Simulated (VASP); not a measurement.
# NiAsRh (Pmmn) in VASP: further runs, part 2 of 2

VASP 6.6.1. The steps go on from the part before.

## (4) Single point, PBEsol (uniaxial strain along a: -4.5 %, then relaxed in part)

File INCAR:

```
ALGO     = Fast           # electronic algorithm
EDIFF    = 1E-7           # SCF threshold, eV
ENCUT    = 520            # plane-wave cutoff, eV
GGA      = PS             # functional
ISIF     = 2              # what is computed and relaxed
ISMEAR   = 0              # smearing method
LASPH    = True           # aspherical terms in the spheres
LCHARG   = True           # write CHGCAR
LELF     = True           # ELF
LREAL    = False          # projectors in reciprocal space
LVHAR    = True         
LWAVE    = False          # write WAVECAR
NBANDS   = 39             # bands
NELM     = 100            # most SCF steps
PREC     = Accurate       # precision mode
SIGMA    = 0.1            # smearing width, eV
```

File KPOINTS:

```
k-points
0
Gamma
  10 10 6
```

File POSCAR:

```
NiAsRh
1.0
    3.3979060707      0.0000000000      0.0000000000
    0.0000000000      3.6420047042      0.0000000000
    0.0000000000      0.0000000000      6.1772922889
Ni As Rh
2 2 2
Direct
    0.0000000000      0.0000000000      0.0038242930
    0.5000000000      0.5000000000     -0.0038242930
    0.0000000000      0.5000000000      0.2529627652
    0.5000000000      0.0000000000      0.7470372348
    0.0000000000      0.5000000000      0.6369233265
    0.5000000000      0.0000000000      0.3630766735
```

Potentials or basis: VASP PAW PBE potentials, release 64 (Ni, As, Rh_pv).

Run with:

```sh
$ cat potpaw_PBE.64/Ni/POTCAR potpaw_PBE.64/As/POTCAR potpaw_PBE.64/Rh_pv/POTCAR > POTCAR
$ mpirun -np 1 vasp_std > vasp.out
```

OUTCAR:

```text
EDIFF = 1E-7
   ENCUT = 520
   GGA = PS
   ISIF = 2
   ISMEAR = 0
   LASPH = True
   LREAL = False
   NELM = 100
   PREC = Accurate

 ion  position               nearest neighbor table
   1  0.000  0.000  0.004-   4 2.32   4 2.32   3 2.38   3 2.38   2 2.49   2 2.49   2 2.49   2 2.49
                             6 2.79   6 2.79   5 2.91   5 2.91
   2  0.500  0.500  0.996-   3 2.32   3 2.32   4 2.38   4 2.38   1 2.49   1 2.49   1 2.49   1 2.49
[... 1229 lines left out ...]
  -------------------------------------------------------------------------------------
  Total        3.1661790      0.1909340      0.3211910      0.0000000      0.0000000      0.0000000
  in kB       66.3584177      4.0016939      6.7316875      0.0000000      0.0000000      0.0000000
  external PRESSURE =      25.6972664 kB  Pullay stress =       0.0000000 kB

 VOLUME and BASIS-vectors are now :
 -----------------------------------------------------------------------------
  energy-cutoff  :      520.00
  volume of cell :       76.45
      direct lattice vectors                 reciprocal lattice vectors
     3.397906071  0.000000000  0.000000000     0.294298894  0.000000000  0.000000000
     0.000000000  3.642004704  0.000000000     0.000000000  0.274574055  0.000000000
     0.000000000  0.000000000  6.177292289     0.000000000  0.000000000  0.161883225

 POSITION                                       TOTAL-FORCE (eV/Angst)
 -----------------------------------------------------------------------------------
      0.00000      0.00000      0.02362         0.000000      0.000000      0.011935
      1.69895      1.82100      6.15367         0.000000      0.000000     -0.011935
      0.00000      1.82100      1.56262         0.000000      0.000000      0.019008
      1.69895      0.00000      4.61467         0.000000      0.000000     -0.019008
      0.00000      1.82100      3.93446         0.000000      0.000000      0.016311
      1.69895      0.00000      2.24283         0.000000      0.000000     -0.016311
 -----------------------------------------------------------------------------------
    total drift:                                0.000000     -0.000000      0.000000

  FREE ENERGIE OF THE ION-ELECTRON SYSTEM (eV)
  ---------------------------------------------------
  free  energy   TOTEN  =       -41.3450745483 eV

  energy  without entropy=      -41.3418711040  energy(sigma->0) =      -41.34347283
```

OSZICAR:

```text
N       E                     dE             d eps       ncg     rms          rms(c)
DAV:   1     0.610083815918E+03    0.61008E+03   -0.30990E+04 11856   0.184E+03
DAV:   2     0.267126301252E+01   -0.60741E+03   -0.58326E+03 11456   0.486E+02
DAV:   3    -0.426197357971E+02   -0.45291E+02   -0.42814E+02 12437   0.142E+02
[... 11 lines left out ...]
RMM:  15    -0.413450788547E+02    0.17030E-04   -0.15426E-04 14104   0.647E-02    0.243E-02
RMM:  16    -0.413450742174E+02    0.46373E-05   -0.27182E-05 13639   0.294E-02    0.945E-03
RMM:  17    -0.413450744195E+02   -0.20204E-06   -0.76995E-06 15062   0.142E-02    0.280E-03
RMM:  18    -0.413450746094E+02   -0.18999E-06   -0.16974E-06 12812   0.629E-03    0.216E-03
RMM:  19    -0.413450745483E+02    0.61103E-07   -0.30653E-07  9152   0.314E-03
   1 F= -.41345075E+02 E0= -.41343473E+02  d E =-.320344E-02
```

stdout:

```text
POSCAR found type information on POSCAR NiAsRh
 POSCAR found :  3 types and       6 ions
 scaLAPACK will be used
 -----------------------------------------------------------------------------
|                                                                             |
|                                                                             |
|     You enforced a specific xc type in the INCAR file but a different       |
|     I HOPE YOU KNOW WHAT YOU ARE DOING!                                     |
|                                                                             |
 -----------------------------------------------------------------------------

 LDA part: xc-table for (Slater+PW92), standard interpolation
 POSCAR, INCAR and KPOINTS ok, starting setup
 FFT: planning ... GRIDC
 FFT: planning ... GRID_SOFT
 FFT: planning ... GRID
 WAVECAR not read
 entering main loop
WARNING in EDDRMM: call to ZHEGV failed, returncode =   8  4     37
```

Wall time 5.2 min (1 thread of AMD EPYC 9R45 (Zen 5), shared host); peak memory 0.45 GiB.

Results:

```yaml
Free_energy: -41.3451 eV
Pressure: 2.6 GPa
Largest_force: 0.019 eV/Å
Band_gap_on_the_k_mesh: zero (bands 30 and 31 overlap by 1.06 eV)
```

Forces on the atoms (eV/Å):
```
Ni   0.000  0.000  0.012
Ni   0.000  0.000 -0.012
As   0.000  0.000  0.019
As   0.000  0.000 -0.019
Rh   0.000  0.000  0.016
Rh   0.000  0.000 -0.016
```

Caveat: the cell differs from its parent crystal (uniaxial strain along a: -4.5 %, then relaxed in part); the stress differs along the axes, from 0 to 7 GPa; the PAW data sets were made with another functional, which shifts forces and pressure a little.

## (5) The runs side by side

| cell | further INCAR settings | gap on the mesh (eV) | pressure (GPa) | largest force (eV/Å) |
| --- | --- | --- | --- | --- |
| a = 3.398, b = 3.598, c = 6.172 Å, 6 atoms, atomic positions A | ALGO = Fast; EDIFF = 1e-06; NBANDS = 39 | none | 5.6 | 0.13 |
| a = 3.451, b = 3.585, c = 6.149 Å, 6 atoms, atomic positions B | ALGO = Fast; EDIFF = 1e-06; NBANDS = 39 | none | 3.7 | 0.12 |
| a = 3.398, b = 3.642, c = 6.177 Å, 6 atoms, atomic positions C | ALGO = Fast; EDIFF = 1e-07; NBANDS = 39 | none | 2.6 | 0.02 |

Alike in all rows: task single point; level PBEsol; potentials or basis VASP PAW PBE potentials, release 64 (Ni, As, Rh_pv); no spin polarisation; k mesh 10 × 10 × 6; cutoff (eV) 520; smearing gaussian 0.1 eV.

Caveats: the PAW data sets were made with another functional, which shifts forces and pressure a little; the stress differs along the axes, from 3 to 10 GPa (at least some runs); the cell stands under pressure (at least some runs); the stress differs along the axes, from 0 to 7 GPa (at least some runs).

Total energies depend on the potentials used, so only differences within one code and one set of settings carry meaning.
